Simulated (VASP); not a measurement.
# CaF2 (Fluorite): how numerical settings change the zone-centre modes, part 2 of 3

How far do the zone-centre frequencies of CaF2 (Fluorite) depend on the numerical settings? The starting structure is a measured crystal structure from the Crystallography Open Database.

VASP 6.6.1.

## (2) Reference modes (continued)

Level of this step: LDA; plane waves and PAW (Ca_sv, F) (VASP).

OUTCAR, selected parts (step 2):

```text
ion  position               nearest neighbor table
   1  0.000  0.000  0.000-   2 2.31   2 2.31   2 2.31   2 2.31   3 2.31   3 2.31   3 2.31   3 2.31

  LATTYP: Found a face centered cubic cell.
 ALAT       =     5.3365686488

 Subroutine GETGRP returns: Found 48 space group operations
 (whereof 48 operations were pure point group operations)

The static configuration has the point symmetry O_h .

 Found     47 irreducible k-points:

   k-points           NKPTS =     47   k-points in BZ     NKDIM =     47   number of bands    NBANDS=     18

   dimension x,y,z NGX =    28 NGY =   28 NGZ =   28
   dimension x,y,z NGXF=    56 NGYF=   56 NGZF=   56

   ENCUT  =  520.0 eV  38.22 Ry    6.18 a.u.   7.02  7.02  7.02*2*pi/ulx,y,z

   NELECT =      24.0000    total number of electrons

 k-points in reciprocal lattice and weights: Automatic mesh
   0.00000000  0.00000000  0.00000000       0.001
   0.10000000  0.00000000  0.00000000       0.008
   0.20000000  0.00000000  0.00000000       0.008
   0.30000000  0.00000000  0.00000000       0.008
   0.40000000  0.00000000  0.00000000       0.008
   0.50000000  0.00000000  0.00000000       0.004
   0.10000000  0.10000000  0.00000000       0.006
   0.20000000  0.10000000  0.00000000       0.024
   0.30000000  0.10000000  0.00000000       0.024
[...]
-0.30000000  0.40000000  0.20000000       0.024
  -0.30000000  0.50000000  0.20000000       0.012

 average (electrostatic) potential at core
       1 -44.9549       2 -76.5026       3 -76.5026

  Total        0.0012212      0.0012212      0.0012212      0.0000000     -0.0000000      0.0000000
  in kB        0.0514946      0.0514946      0.0514946      0.0000000     -0.0000000      0.0000000
  external PRESSURE =       0.0514946 kB  Pullay stress =       0.0000000 kB

  energy-cutoff  :      520.00
  volume of cell :       37.99
      direct lattice vectors                 reciprocal lattice vectors
     0.000000000  2.668284324  2.668284324    -0.187386327  0.187386327  0.187386327
     2.668284324  0.000000000  2.668284324     0.187386327 -0.187386327  0.187386327
     2.668284324  2.668284324  0.000000000     0.187386327  0.187386327 -0.187386327

 POSITION                                       TOTAL-FORCE (eV/Angst)
 -----------------------------------------------------------------------------------
      0.00000      0.00000      0.00000         0.000000      0.000000     -0.000000
      4.00243      4.00243      4.00243        -0.000000      0.000000      0.000000
      1.33414      1.33414      1.33414         0.000000     -0.000000     -0.000000
 -----------------------------------------------------------------------------------
    total drift:                                0.000000      0.000000      0.000000

 MACROSCOPIC STATIC DIELECTRIC TENSOR (including local field effects in DFT)
 ------------------------------------------------------
           2.359081     0.000000    -0.000000
           0.000000     2.359081    -0.000000
           0.000000    -0.000000     2.359081
 ------------------------------------------------------

 PIEZOELECTRIC TENSOR (including local field effects)  for field in x, y, z        (C/m^2)
          XX          YY          ZZ          XY          YZ          ZX
  --------------------------------------------------------------------------------
  x     0.00000     0.00000     0.00000     0.00000     0.00000     0.00000
  y     0.00000     0.00000     0.00000     0.00000     0.00000     0.00000
  z     0.00000     0.00000     0.00000     0.00000     0.00000     0.00000

 BORN EFFECTIVE CHARGES (including local field effects) (in |e|, cummulative output)
 ---------------------------------------------------------------------------------
 ion    1
    1     2.37719     0.00000     0.00000
    2     0.00000     2.37719     0.00000
    3     0.00000     0.00000     2.37719
 ion    2
    1    -1.18859     0.00000     0.00000
    2     0.00000    -1.18859     0.00000
    3     0.00000     0.00000    -1.18859
 ion    3
    1    -1.18859     0.00000     0.00000
    2     0.00000    -1.18859     0.00000
    3     0.00000     0.00000    -1.18859

 Eigenvectors and eigenvalues of the dynamical matrix
 ----------------------------------------------------

   1 f  =   10.185915 THz    63.999992 2PiTHz  339.765555 cm-1    42.125541 meV
             X         Y         Z           dx          dy          dz
      0.000000  0.000000  0.000000     0.000000    0.000000    0.000000
      4.002426  4.002426  4.002426    -0.339611   -0.620213    0.000000
      1.334142  1.334142  1.334142     0.339611    0.620213    0.000000

   2 f  =   10.185915 THz    63.999992 2PiTHz  339.765555 cm-1    42.125541 meV
             X         Y         Z           dx          dy          dz
      0.000000  0.000000  0.000000     0.000000    0.000000   -0.000000
      4.002426  4.002426  4.002426     0.000000    0.000000    0.707107
      1.334142  1.334142  1.334142     0.000000    0.000000   -0.707107

   3 f  =   10.185915 THz    63.999992 2PiTHz  339.765555 cm-1    42.125541 meV
             X         Y         Z           dx          dy          dz
      0.000000  0.000000  0.000000     0.000000   -0.000000   -0.000000
      4.002426  4.002426  4.002426    -0.620213    0.339611    0.000000
      1.334142  1.334142  1.334142     0.620213   -0.339611    0.000000

   4 f  =    8.461586 THz    53.165712 2PiTHz  282.248123 cm-1    34.994291 meV
             X         Y         Z           dx          dy          dz
      0.000000  0.000000  0.000000     0.500433    0.486571   -0.000000
      4.002426  4.002426  4.002426    -0.363048   -0.352992    0.000000
      1.334142  1.334142  1.334142    -0.363048   -0.352992    0.000000

   5 f  =    8.461586 THz    53.165712 2PiTHz  282.248123 cm-1    34.994291 meV
             X         Y         Z           dx          dy          dz
      0.000000  0.000000  0.000000     0.000000    0.000000   -0.697986
      4.002426  4.002426  4.002426     0.000000    0.000000    0.506367
      1.334142  1.334142  1.334142     0.000000    0.000000    0.506367

   6 f  =    8.461586 THz    53.165712 2PiTHz  282.248123 cm-1    34.994291 meV
             X         Y         Z           dx          dy          dz
      0.000000  0.000000  0.000000     0.486571   -0.500433    0.000000
      4.002426  4.002426  4.002426    -0.352992    0.363048   -0.000000
      1.334142  1.334142  1.334142    -0.352992    0.363048    0.000000

   7 f/i=    0.004388 THz     0.027570 2PiTHz    0.146362 cm-1     0.018147 meV
             X         Y         Z           dx          dy          dz
      0.000000  0.000000  0.000000    -0.046431   -0.714604   -0.000000
      4.002426  4.002426  4.002426    -0.032001   -0.492512    0.000000
      1.334142  1.334142  1.334142    -0.032001   -0.492512    0.000000

   8 f/i=    0.004388 THz     0.027570 2PiTHz    0.146362 cm-1     0.018147 meV
             X         Y         Z           dx          dy          dz
      0.000000  0.000000  0.000000    -0.714604    0.046431    0.000000
      4.002426  4.002426  4.002426    -0.492512    0.032001   -0.000000
      1.334142  1.334142  1.334142    -0.492512    0.032001    0.000000

   9 f/i=    0.004388 THz     0.027570 2PiTHz    0.146362 cm-1     0.018147 meV
             X         Y         Z           dx          dy          dz
      0.000000  0.000000  0.000000     0.000000    0.000000   -0.716111
      4.002426  4.002426  4.002426     0.000000    0.000000   -0.493551
      1.334142  1.334142  1.334142     0.000000    0.000000   -0.493551

 MACROSCOPIC STATIC DIELECTRIC TENSOR IONIC CONTRIBUTION
 ------------------------------------------------------
           4.708297    -0.000000    -0.000000
          -0.000000     4.708297    -0.000000
          -0.000000    -0.000000     4.708297
 ------------------------------------------------------

 ELASTIC MODULI CONTR FROM IONIC RELAXATION (kBar)
 Direction    XX          YY          ZZ          XY          YZ          ZX
 --------------------------------------------------------------------------------
 XX           0.0000      0.0000      0.0000      0.0000      0.0000      0.0000
 YY           0.0000      0.0000      0.0000      0.0000      0.0000      0.0000
 ZZ           0.0000      0.0000      0.0000      0.0000      0.0000      0.0000
 XY           0.0000      0.0000      0.0000   -133.7894     -0.0000      0.0000
 YZ           0.0000      0.0000      0.0000     -0.0000   -133.7894      0.0000
 ZX           0.0000      0.0000      0.0000      0.0000      0.0000   -133.7894
 --------------------------------------------------------------------------------

 PIEZOELECTRIC TENSOR IONIC CONTR  for field in x, y, z        (C/m^2)
          XX          YY          ZZ          XY          YZ          ZX
  --------------------------------------------------------------------------------
  x     0.00000     0.00000     0.00000     0.00000    -0.00000     0.00000
  y     0.00000     0.00000     0.00000    -0.00000     0.00000     0.00000
  z     0.00000     0.00000     0.00000     0.00000     0.00000     0.00000
```

Energies printed during the response cycles are not total energies of the cell.

Reference: the zone-centre modes are T2g 339.8, T1u 282.2 cm⁻¹.

## (3) Modes with a 6×6×6 mesh

Against step 2 the input has a 6×6×6 mesh.

The input, INCAR:

```
SYSTEM = CaF2
PREC = Accurate
ENCUT = 520
EDIFF = 1E-08
NELM = 100
ISMEAR = 0
SIGMA = 0.03
LREAL = .FALSE.
ALGO = Normal
GGA = CA
NBANDS = 18
LORBIT = 11
LWAVE = .FALSE.
LCHARG = .FALSE.
KPAR = 4
IBRION = 8
LEPSILON = .TRUE.
ISIF = 2
```

The input, POSCAR:

```
CaF2
1.0
    0.0000000000      2.6682843244      2.6682843244
    2.6682843244      0.0000000000      2.6682843244
    2.6682843244      2.6682843244      0.0000000000
Ca F
1 2
Direct
    0.0000000000      0.0000000000      0.0000000000
    0.7500000000      0.7500000000      0.7500000000
    0.2500000000      0.2500000000      0.2500000000
```

The input, KPOINTS:

```
Automatic mesh
0
Gamma
6 6 6
0 0 0
```

PAW data sets: Ca_sv and F (LDA family, release 64).

Run with:

```bash
$ mpirun -np 4 vasp_std
```

The log of the run:

```text
[... set-up lines as in an earlier step ...]
 entering main loop
       N       E                     dE             d eps       ncg     rms          rms(c)
DAV:   1     0.207902162686E+03    0.20790E+03   -0.13656E+04   576   0.137E+03
DAV:   2    -0.101489698415E+02   -0.21805E+03   -0.21221E+03   712   0.358E+02
DAV:   3    -0.199577465041E+02   -0.98088E+01   -0.97695E+01   622   0.810E+01
DAV:   4    -0.202847845158E+02   -0.32704E+00   -0.32672E+00   948   0.114E+01
[...]
DAV:  13    -0.190072638596E+02   -0.10874E-06   -0.12416E-06   672   0.110E-02    0.225E-03
DAV:  14    -0.190072637801E+02    0.79545E-07   -0.42895E-07   628   0.479E-03    0.277E-04
DAV:  15    -0.190072637805E+02   -0.44429E-09   -0.48649E-09   358   0.769E-04
   1 F= -.19007264E+02 E0= -.19007264E+02  d E =-.124560E-16
 Linear response reoptimize wavefunctions to high precision
DAV:   1    -0.190072637806E+02   -0.95497E-11   -0.18537E-09   518   0.381E-04
DAV:   2    -0.190072637806E+02   -0.95497E-11   -0.37776E-10   300   0.132E-04
 Linear response G [H, r] |phi>, progress :
  Direction:   1
[...]
RMM:  19    -0.404402684530E+00    0.23689E-07    0.30018E-07  2332   0.144E-04    0.537E-05
 first order change of Fermi-energy   0.10911E-01
 force on displaced ion       1 direction 1 :  -5.726   0.000   0.000
 Born effective charge ion    1 direction 1 :   2.376   0.000   0.000
 Linear response progress:
  Degree of freedom:   2/  2
       N       E                     dE             d eps       ncg     rms          rms(c)
RMM:   1    -0.535363280362E+00   -0.53536E+00    0.48888E-01  3289   0.451E+00
RMM:   2    -0.522232879181E+00    0.13130E-01   -0.14562E-02  2777   0.915E-01    0.892E-02
RMM:   3    -0.523518718467E+00   -0.12858E-02   -0.15108E-03  3323   0.211E-01    0.459E-02
RMM:   4    -0.525159694950E+00   -0.16410E-02   -0.67268E-04  3253   0.132E-01    0.101E-02
[...]
RMM:  15    -0.525282382294E+00   -0.27624E-07   -0.22790E-08  4210   0.453E-05    0.437E-07
RMM:  16    -0.525282370662E+00    0.11632E-07    0.89327E-09  3984   0.360E-05    0.160E-06
RMM:  17    -0.525282377949E+00   -0.72867E-08   -0.22027E-09  3682   0.316E-05    0.836E-07
 first order change of Fermi-energy  -0.72784E-02
 force on displaced ion       2 direction 1 :  -5.451  -0.000  -0.000
 Born effective charge ion    2 direction 1 :  -1.189   0.000   0.000
 Born effective charges drift removed
 Linear response finished
```

It took 97 s on 4 MPI ranks of AMD EPYC 7R43, shared host; peak memory 0.88 GiB; 6.4 min of CPU time.

From OUTCAR (step 3):

```text
  Total        0.0021684      0.0021684      0.0021684      0.0000000     -0.0000000      0.0000000
  in kB        0.0914358      0.0914358      0.0914358      0.0000000     -0.0000000      0.0000000
  external PRESSURE =       0.0914358 kB  Pullay stress =       0.0000000 kB

 POSITION                                       TOTAL-FORCE (eV/Angst)
 -----------------------------------------------------------------------------------
      0.00000      0.00000      0.00000         0.000000     -0.000000      0.000000
      4.00243      4.00243      4.00243         0.000000      0.000000     -0.000000
      1.33414      1.33414      1.33414        -0.000000     -0.000000     -0.000000
 -----------------------------------------------------------------------------------
    total drift:                                0.000000      0.000000      0.000000

 MACROSCOPIC STATIC DIELECTRIC TENSOR (including local field effects in DFT)
 ------------------------------------------------------
           2.359098     0.000000     0.000000
           0.000000     2.359098     0.000000
          -0.000000    -0.000000     2.359098
 ------------------------------------------------------

 MACROSCOPIC STATIC DIELECTRIC TENSOR IONIC CONTRIBUTION
 ------------------------------------------------------
           4.706440     0.000000    -0.000000
           0.000000     4.706440    -0.000000
          -0.000000    -0.000000     4.706440
 ------------------------------------------------------

[... 1 part as in an earlier step ...]

[... 1 further part left out ...]
```

With a 6×6×6 mesh the modes are T2g 339.5, T1u 282.2 cm⁻¹; the largest shift is -0.3 cm⁻¹, in T2g, from the reference.

## (4) Modes with a cutoff of 400 eV

Against step 2 the input has ENCUT = 400.

INCAR: that of step 3 with these lines changed.

```diff
@@ -2,3 +2,3 @@
 PREC = Accurate
-ENCUT = 520
+ENCUT = 400
 EDIFF = 1E-08
```

POSCAR is that of step 3.

The input, KPOINTS:

```
Automatic mesh
0
Gamma
10 10 10
0 0 0
```

Run with:

```bash
$ mpirun -np 4 vasp_std
```

The log of the run:

```text
[... set-up lines as in an earlier step ...]
 entering main loop
       N       E                     dE             d eps       ncg     rms          rms(c)
DAV:   1     0.182113366035E+03    0.18211E+03   -0.11941E+04  1692   0.112E+03
DAV:   2    -0.118528252725E+02   -0.19397E+03   -0.18925E+03  2026   0.331E+02
DAV:   3    -0.199986014714E+02   -0.81458E+01   -0.81225E+01  1882   0.723E+01
DAV:   4    -0.202701914892E+02   -0.27159E+00   -0.27140E+00  2688   0.107E+01
[...]
DAV:  13    -0.190555675600E+02   -0.14468E-06   -0.14578E-06  1900   0.104E-02    0.254E-03
DAV:  14    -0.190555674497E+02    0.11030E-06   -0.59350E-07  1852   0.544E-03    0.293E-04
DAV:  15    -0.190555674511E+02   -0.14270E-08   -0.68352E-09  1276   0.907E-04
   1 F= -.19055567E+02 E0= -.19055567E+02  d E =-.192570E-15
 Linear response reoptimize wavefunctions to high precision
DAV:   1    -0.190555674508E+02    0.37289E-09   -0.18087E-09  1488   0.410E-04
DAV:   2    -0.190555674508E+02   -0.60936E-10   -0.36518E-10   888   0.137E-04
 Linear response G [H, r] |phi>, progress :
  Direction:   1
[...]
RMM:  27    -0.404922341948E+00   -0.29209E-08   -0.74214E-08  5994   0.533E-05    0.937E-07
 first order change of Fermi-energy  -0.10014E-04
 force on displaced ion       1 direction 1 :  -5.811   0.000   0.000
 Born effective charge ion    1 direction 1 :   2.375   0.000   0.000
 Linear response progress:
  Degree of freedom:   2/  2
       N       E                     dE             d eps       ncg     rms          rms(c)
RMM:   1    -0.532349794594E+00   -0.53235E+00    0.51828E-01 12203   0.431E+00
RMM:   2    -0.522439058507E+00    0.99107E-02   -0.14848E-02 10483   0.848E-01    0.923E-02
RMM:   3    -0.523809469938E+00   -0.13704E-02   -0.15039E-03 12752   0.201E-01    0.516E-02
RMM:   4    -0.525588492870E+00   -0.17790E-02   -0.60787E-04 12179   0.130E-01    0.926E-03
[...]
RMM:  13    -0.525684415627E+00   -0.64388E-07   -0.40770E-08 16211   0.825E-05    0.175E-06
RMM:  14    -0.525684432626E+00   -0.16999E-07    0.84483E-08 16464   0.434E-05    0.529E-07
RMM:  15    -0.525684428391E+00    0.42345E-08    0.13942E-08 14976   0.246E-05    0.976E-07
 first order change of Fermi-energy  -0.42075E-05
 force on displaced ion       2 direction 1 :  -5.624  -0.000  -0.000
 Born effective charge ion    2 direction 1 :  -1.176   0.000   0.000
 Born effective charges drift removed
 Linear response finished
```

It took 4.8 min on 4 MPI ranks; peak memory 1.4 GiB; 19 min of CPU time.

From OUTCAR (step 4):

```text
  Total       -2.1209007     -2.1209007     -2.1209007     -0.0000000     -0.0000000     -0.0000000
  in kB      -89.4344001    -89.4344001    -89.4344001     -0.0000000     -0.0000000     -0.0000000
  external PRESSURE =     -89.4344001 kB  Pullay stress =       0.0000000 kB

 POSITION                                       TOTAL-FORCE (eV/Angst)
 -----------------------------------------------------------------------------------
      0.00000      0.00000      0.00000         0.000000      0.000000      0.000000
      4.00243      4.00243      4.00243        -0.000000     -0.000000      0.000000
      1.33414      1.33414      1.33414         0.000000      0.000000     -0.000000
 -----------------------------------------------------------------------------------
    total drift:                                0.000000      0.000000      0.000000

 MACROSCOPIC STATIC DIELECTRIC TENSOR (including local field effects in DFT)
 ------------------------------------------------------
           2.349033     0.000000     0.000000
          -0.000000     2.349033     0.000000
           0.000000    -0.000000     2.349033
 ------------------------------------------------------

 MACROSCOPIC STATIC DIELECTRIC TENSOR IONIC CONTRIBUTION
 ------------------------------------------------------
           4.594394     0.000000    -0.000000
           0.000000     4.594394     0.000000
          -0.000000     0.000000     4.594394
 ------------------------------------------------------

[... 1 part as in an earlier step ...]

[... 1 further part left out ...]
```

With a cutoff of 400 eV the modes are T2g 345.7, T1u 284.5 cm⁻¹; the largest shift is +5.9 cm⁻¹, in T2g, from the reference.

[end of part 2 of 3]

[Lines on the potential files, build, host, timing and source positions are cut from VASP's logs without a mark.]

[Logs are printed without paths, hosts, clocks, repeated set-up lines and the standing remarks that a program may print on its own settings, such as how far it seeks lower states.]

[Hosts, paths, dates, database ids (printed as entryN), source tags and the programs' standing remarks are cut or masked in the printed files.]
